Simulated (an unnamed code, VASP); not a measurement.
Two plane-wave programs on ScGa3

File INCAR:

```
PREC = Accurate
ENCUT = 520
EDIFF = 1E-7
ISMEAR = 0
SIGMA = 0.1
LREAL = False
LASPH = True
NELM = 100
ALGO = Fast
ISIF = 2
LWAVE = False
LCHARG = False
GGA = PE
NBANDS = 33
```

KPOINTS

```
Automatic mesh
0
Gamma
  10 10 10
```

File POSCAR:

```
ScGa3
1.0
    4.1537716721      0.0000000000      0.0000000000
    0.0000000000      4.1537716721      0.0000000000
    0.0000000000      0.0000000000      4.1537716721
Sc Ga
1 3
Direct
    0.0000000000      0.0000000000      0.0000000000
    0.0000000000      0.5000000000      0.5000000000
    0.5000000000      0.0000000000      0.5000000000
    0.5000000000      0.5000000000      0.0000000000
```

Input for the unnamed code:

```yaml
crystal:
  lattice:
    - [4.1537716721, 0.0, 0.0]
    - [0.0, 4.1537716721, 0.0]
    - [0.0, 0.0, 4.1537716721]
  atoms:
    - { symbol: Sc, position: [0.0, 0.0, 0.0] }
    - { symbol: Ga, position: [0.0, 0.5, 0.5] }
    - { symbol: Ga, position: [0.5, 0.0, 0.5] }
    - { symbol: Ga, position: [0.5, 0.5, 0.0] }
basis:
  ecutwfc: 420
kpoints:
  mp_grid: { grid: [10, 10, 10] }
hamiltonian:
  xc: pbe
scf:
  occupations: { method: gaussian, width: 0.1 }
output:
  forces: true
  stress: true
  eigenvalues: true
  populations: true
```

Alike in both runs: task single point; functional PBE; k mesh 10 × 10 × 10; occupations gaussian, width 0.1 eV; no spin polarisation.

```csv
,VASP,unnamed code
version,VASP 6.6.1,unnamed code
potentials or method,"VASP PAW PBE potentials, release 64 (Sc_sv, Ga_d)","scalar-relativistic, plane waves, PAW"
plane-wave cutoff (eV),520,420
valence electrons in the cell,50,50
```

|  | VASP | unnamed code | unnamed code less VASP |
| --- | --- | --- | --- |
| gap on the k mesh at the Fermi level (eV) | none | none | - |
| pressure (GPa) | -1.5 | -1.7 | -0.15 |

A gap of «none» marks a metal or a gap that the smearing closes.
